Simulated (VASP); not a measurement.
# Al2Cu (Khatyrkite): Al into a neighbouring Al vacancy, part 2 of 2

How hard is this move in Al2Cu (Khatyrkite): Al into a neighbouring Al vacancy? Both ends are relaxed first, then a band of images between them. The start is a cell from a database of measured crystal structures.

VASP 6.6.1; LDA; plane waves and PAW (Cu, Al).

So far. Step 4 (Relax the start): The run ended after 14 ionic steps, 0.176 eV below its first step, once the forces on the free atoms met EDIFFG = -0.05. Step 5 (Relax the end): The run ended after 16 ionic steps, 0.183 eV below its first step, once the forces on the free atoms met EDIFFG = -0.05.

**6. Nudged elastic band**

Images on a straight line between the ends relax across the path, while springs keep them spaced along it.

The input, INCAR:

```
SYSTEM = Al15Cu8
PREC = Normal
ENCUT = 300
EDIFF = 1E-05
NELM = 120
ISMEAR = 1
SIGMA = 0.15
LREAL = Auto
ALGO = Fast
GGA = CA
NBANDS = 89
LASPH = .TRUE.
LWAVE = .FALSE.
LCHARG = .FALSE.
IMAGES = 3
SPRING = -5
IBRION = 1
POTIM = 0.3
NSW = 60
EDIFFG = -0.05
ISYM = 0
ISIF = 0
```

The input, POSCAR:

```
Al15Cu8
1.0
    5.9403693556      0.0000000000      0.0000000000
    0.0000000000      5.9403693556      0.0000000000
    0.0000000000      0.0000000000      9.5713648076
Cu Al
8 15
Direct
    0.9901332933      0.9910465313      0.1242179878
    0.0044712374      0.9941221451      0.6261722084
    0.5047537797      0.4954634403      0.3738619135
    0.5076737879      0.5089383459      0.8755905628
    0.0043566767      0.9947072959      0.3738632523
    0.9909711955      0.9915523637      0.8757702028
    0.5047242527      0.4952000172      0.6258447828
    0.5077246084      0.5094354295      0.1244019784
    0.1714383822      0.3276407676      0.4999033034
    0.6530561012      0.8464080515      0.2536920350
    0.6532832861      0.8456350639      0.7454571394
    0.8440577231      0.3370601025      0.2482128303
    0.8439492903      0.3367112660      0.7513556079
    0.3465786394      0.8393562946      0.5000925253
    0.3357055075      0.8434384100      0.0000404244
    0.3209840937      0.1789527712      0.2293588563
    0.3216037378      0.1779641379      0.7695013026
    0.8484800161      0.6525044536      0.4998799397
    0.8400782281      0.6580595464      0.9996027963
    0.6563857206      0.1638586187      0.0000007895
    0.6592952214      0.1528102459      0.4997945169
    0.1619486391      0.6555561479      0.2485253682
    0.1626901271      0.6555191511      0.7516382402
```

The input, KPOINTS:

```
Automatic mesh
0
Monkhorst-Pack
3 3 2
0 0 0
```

The input, 00/POSCAR:

```
Al15Cu8
1.0
    5.9403693556      0.0000000000      0.0000000000
    0.0000000000      5.9403693556      0.0000000000
    0.0000000000      0.0000000000      9.5713648076
Cu Al
8 15
Direct
    0.9901332933      0.9910465313      0.1242179878
    0.0044712374      0.9941221451      0.6261722084
    0.5047537797      0.4954634403      0.3738619135
    0.5076737879      0.5089383459      0.8755905628
    0.0043566767      0.9947072959      0.3738632523
    0.9909711955      0.9915523637      0.8757702028
    0.5047242527      0.4952000172      0.6258447828
    0.5077246084      0.5094354295      0.1244019784
    0.1714383822      0.3276407676      0.4999033034
    0.6530561012      0.8464080515      0.2536920350
    0.6532832861      0.8456350639      0.7454571394
    0.8440577231      0.3370601025      0.2482128303
    0.8439492903      0.3367112660      0.7513556079
    0.3465786394      0.8393562946      0.5000925253
    0.3357055075      0.8434384100      0.0000404244
    0.3209840937      0.1789527712      0.2293588563
    0.3216037378      0.1779641379      0.7695013026
    0.8484800161      0.6525044536      0.4998799397
    0.8400782281      0.6580595464      0.9996027963
    0.6563857206      0.1638586187      0.0000007895
    0.6592952214      0.1528102459      0.4997945169
    0.1619486391      0.6555561479      0.2485253682
    0.1626901271      0.6555191511      0.7516382402
```

The input, 01/POSCAR:

```
Al15Cu8
1.0
    5.9403693556      0.0000000000      0.0000000000
    0.0000000000      5.9403693556      0.0000000000
    0.0000000000      0.0000000000      9.5713648076
Cu Al
8 15
Direct
    0.9907858618      0.9910141476      0.1243694870
    0.0021283639      0.9966885758      0.6253973968
    0.5061103198      0.4985709910      0.3737330667
    0.5048901089      0.5080236410      0.8754176251
    0.0014014926      0.9936701557      0.3737410485
    0.9920367773      0.9946665502      0.8755888400
    0.5026918832      0.4977310226      0.6251867678
    0.5081284589      0.5090605145      0.1244890907
    0.1734236894      0.3260948751      0.4947892370
    0.6544873448      0.8452534642      0.2525597214
    0.6528803044      0.8464694964      0.7463593596
    0.8441936076      0.3367062224      0.2484053411
    0.8430780742      0.3393366640      0.7507608172
    0.3444957818      0.8404819132      0.4995105599
    0.3363564756      0.8436487048      0.0002045546
    0.2854264239      0.2146368795      0.1766204027
    0.3231799215      0.1766373937      0.7644103669
    0.8481883624      0.6527511989      0.5006573757
    0.8416366352      0.6571910419      0.9985293766
    0.6565731215      0.1637005571      0.0001939153
    0.6586047360      0.1552322507      0.4992470517
    0.1627032402      0.6556941709      0.2486407065
    0.1604348335      0.6568059768      0.7509906668
```

The input, 02/POSCAR:

```
Al15Cu8
1.0
    5.9403693556      0.0000000000      0.0000000000
    0.0000000000      5.9403693556      0.0000000000
    0.0000000000      0.0000000000      9.5713648076
Cu Al
8 15
Direct
    0.9914384302      0.9909817640      0.1245209861
   -0.0002145097      0.9992550066      0.6246225853
    0.5074668600      0.5016785418      0.3736042200
    0.5021064298      0.5071089360      0.8752446874
   -0.0015536915      0.9926330154      0.3736188446
    0.9931023590      0.9977807368      0.8754074771
    0.5006595137      0.5002620280      0.6245287527
    0.5085323094      0.5086855995      0.1245762030
    0.1754089967      0.3245489826      0.4896751706
    0.6559185884      0.8440988768      0.2514274078
    0.6524773226      0.8473039289      0.7472615798
    0.8443294920      0.3363523422      0.2485978519
    0.8422068580      0.3419620621      0.7501660266
    0.3424129243      0.8416075318      0.4989285946
    0.3370074436      0.8438589996      0.0003686847
    0.2498687541      0.2503209878      0.1238819491
    0.3247561052      0.1753106495      0.7593194312
    0.8478967086      0.6529979442      0.5014348118
    0.8431950424      0.6563225374      0.9974559570
    0.6567605224      0.1635424955      0.0003870410
    0.6579142507      0.1576542555      0.4986995865
    0.1634578413      0.6558321938      0.2487560448
    0.1581795400      0.6580928026      0.7503430933
```

The input, 03/POSCAR:

```
Al15Cu8
1.0
    5.9403693556      0.0000000000      0.0000000000
    0.0000000000      5.9403693556      0.0000000000
    0.0000000000      0.0000000000      9.5713648076
Cu Al
8 15
Direct
    0.9920909986      0.9909493804      0.1246724852
   -0.0025573832      1.0018214373      0.6238477738
    0.5088234001      0.5047860925      0.3734753732
    0.4993227508      0.5061942311      0.8750717496
   -0.0045088756      0.9915958752      0.3734966408
    0.9941679408      1.0008949233      0.8752261142
    0.4986271442      0.5027930335      0.6238707376
    0.5089361599      0.5083106845      0.1246633154
    0.1773943040      0.3230030901      0.4845611042
    0.6573498320      0.8429442894      0.2502950943
    0.6520743408      0.8481383614      0.7481638000
    0.8444653765      0.3359984620      0.2487903627
    0.8413356418      0.3445874601      0.7495712359
    0.3403300668      0.8427331505      0.4983466292
    0.3376584116      0.8440692945      0.0005328149
    0.2143110843      0.2860050961      0.0711434955
    0.3263322890      0.1739839052      0.7542284955
    0.8476050549      0.6532446896      0.5022122478
    0.8447534496      0.6554540330      0.9963825373
    0.6569479234      0.1633844339      0.0005801668
    0.6572237653      0.1600762603      0.4981521213
    0.1642124424      0.6559702168      0.2488713830
    0.1559242464      0.6593796283      0.7496955199
```

The input, 04/POSCAR:

```
Al15Cu8
1.0
    5.9403693556      0.0000000000      0.0000000000
    0.0000000000      5.9403693556      0.0000000000
    0.0000000000      0.0000000000      9.5713648076
Cu Al
8 15
Direct
    0.9927435671      0.9909169967      0.1248239844
   -0.0049002568      1.0043878680      0.6230729622
    0.5101799402      0.5078936432      0.3733465264
    0.4965390718      0.5052795261      0.8748988119
   -0.0074640597      0.9905587350      0.3733744370
    0.9952335226      1.0040091098      0.8750447514
    0.4965947747      0.5053240389      0.6232127226
    0.5093400104      0.5079357695      0.1247504277
    0.1793796112      0.3214571976      0.4794470378
    0.6587810756      0.8417897021      0.2491627807
    0.6516713591      0.8489727939      0.7490660202
    0.8446012610      0.3356445819      0.2489828735
    0.8404644257      0.3472128582      0.7489764452
    0.3382472092      0.8438587691      0.4977646638
    0.3383093797      0.8442795893      0.0006969451
    0.1787534145      0.3216892044      0.0184050419
    0.3279084727      0.1726571610      0.7491375598
    0.8473134012      0.6534914349      0.5029896838
    0.8463118567      0.6545855285      0.9953091176
    0.6571353243      0.1632263723      0.0007732926
    0.6565332800      0.1624982651      0.4976046561
    0.1649670435      0.6561082398      0.2489867213
    0.1536689528      0.6606664540      0.7490479465
```

The projector-augmented-wave data sets are Cu and Al (LDA family, release 64).

Launch:

```console
> mpirun -np 3 vasp_std
```

The job ended after 12 min (3 MPI ranks of AMD EPYC 7R32 (Zen 2), shared host; peak memory 0.52 GiB).

The path, image by image:

```tsv
image	path (A)	energy (eV)	Al16: x, y, z (Å)
0	0.000	0.0000	1.907, 1.063, 2.195
1	0.711	0.1345	1.657, 1.315, 1.791
2	1.422	0.3846	1.484, 1.487, 1.186
3	2.133	0.1280	1.311, 1.659, 0.581
4	2.843	-0.0010	1.062, 1.911, 0.176
```

Numbers from this step:

* electronic cycles: 133
* path length (all atoms, rigid shifts included): 2.843 Å
* barrier: 0.3846 eV
* barrier in the reverse direction: 0.3855 eV
* barrier from a spline through the images: 0.3846 eV
* reaction energy: -9.57e-4 eV

What the program prints for this run, and its count of cycles, belong to image 1; the force that counts for the threshold is the band's, across the path.

**7. Summary of results**

* hop: Al into a neighbouring Al vacancy
* barrier: 0.385 eV
* barrier in the reverse direction: 0.386 eV
* barrier from a spline through the images: 0.385 eV
* reaction energy: -9.6e-4 eV
* path length (all atoms, rigid shifts included): 2.84 Å

What this shows: The barrier is 0.38 eV forwards and 0.39 eV backwards. With an attempt frequency of 10¹³ per second, taken as a typical value, this barrier gives about 10^7 hops a second at 300 K. Both ends are alike and an image sits at the midpoint, which is the saddle if the path is symmetric. The band met its force threshold after 18 steps. Cell and mesh are small and were not tested. The band started on a straight line, so other routes may lie lower.

[Lines on the potential files, build, host, timing and source positions are cut from VASP's logs without a mark.]

[Logs are printed without paths, hosts, clocks, repeated set-up lines and the standing remarks that a program may print on its own settings, such as how far it seeks lower states.]

[Hosts, paths, dates, database ids (printed as entryN), source tags and the programs' standing remarks are cut or masked in the printed files.]

[Runs that stopped without an error message from VASP are left out.]
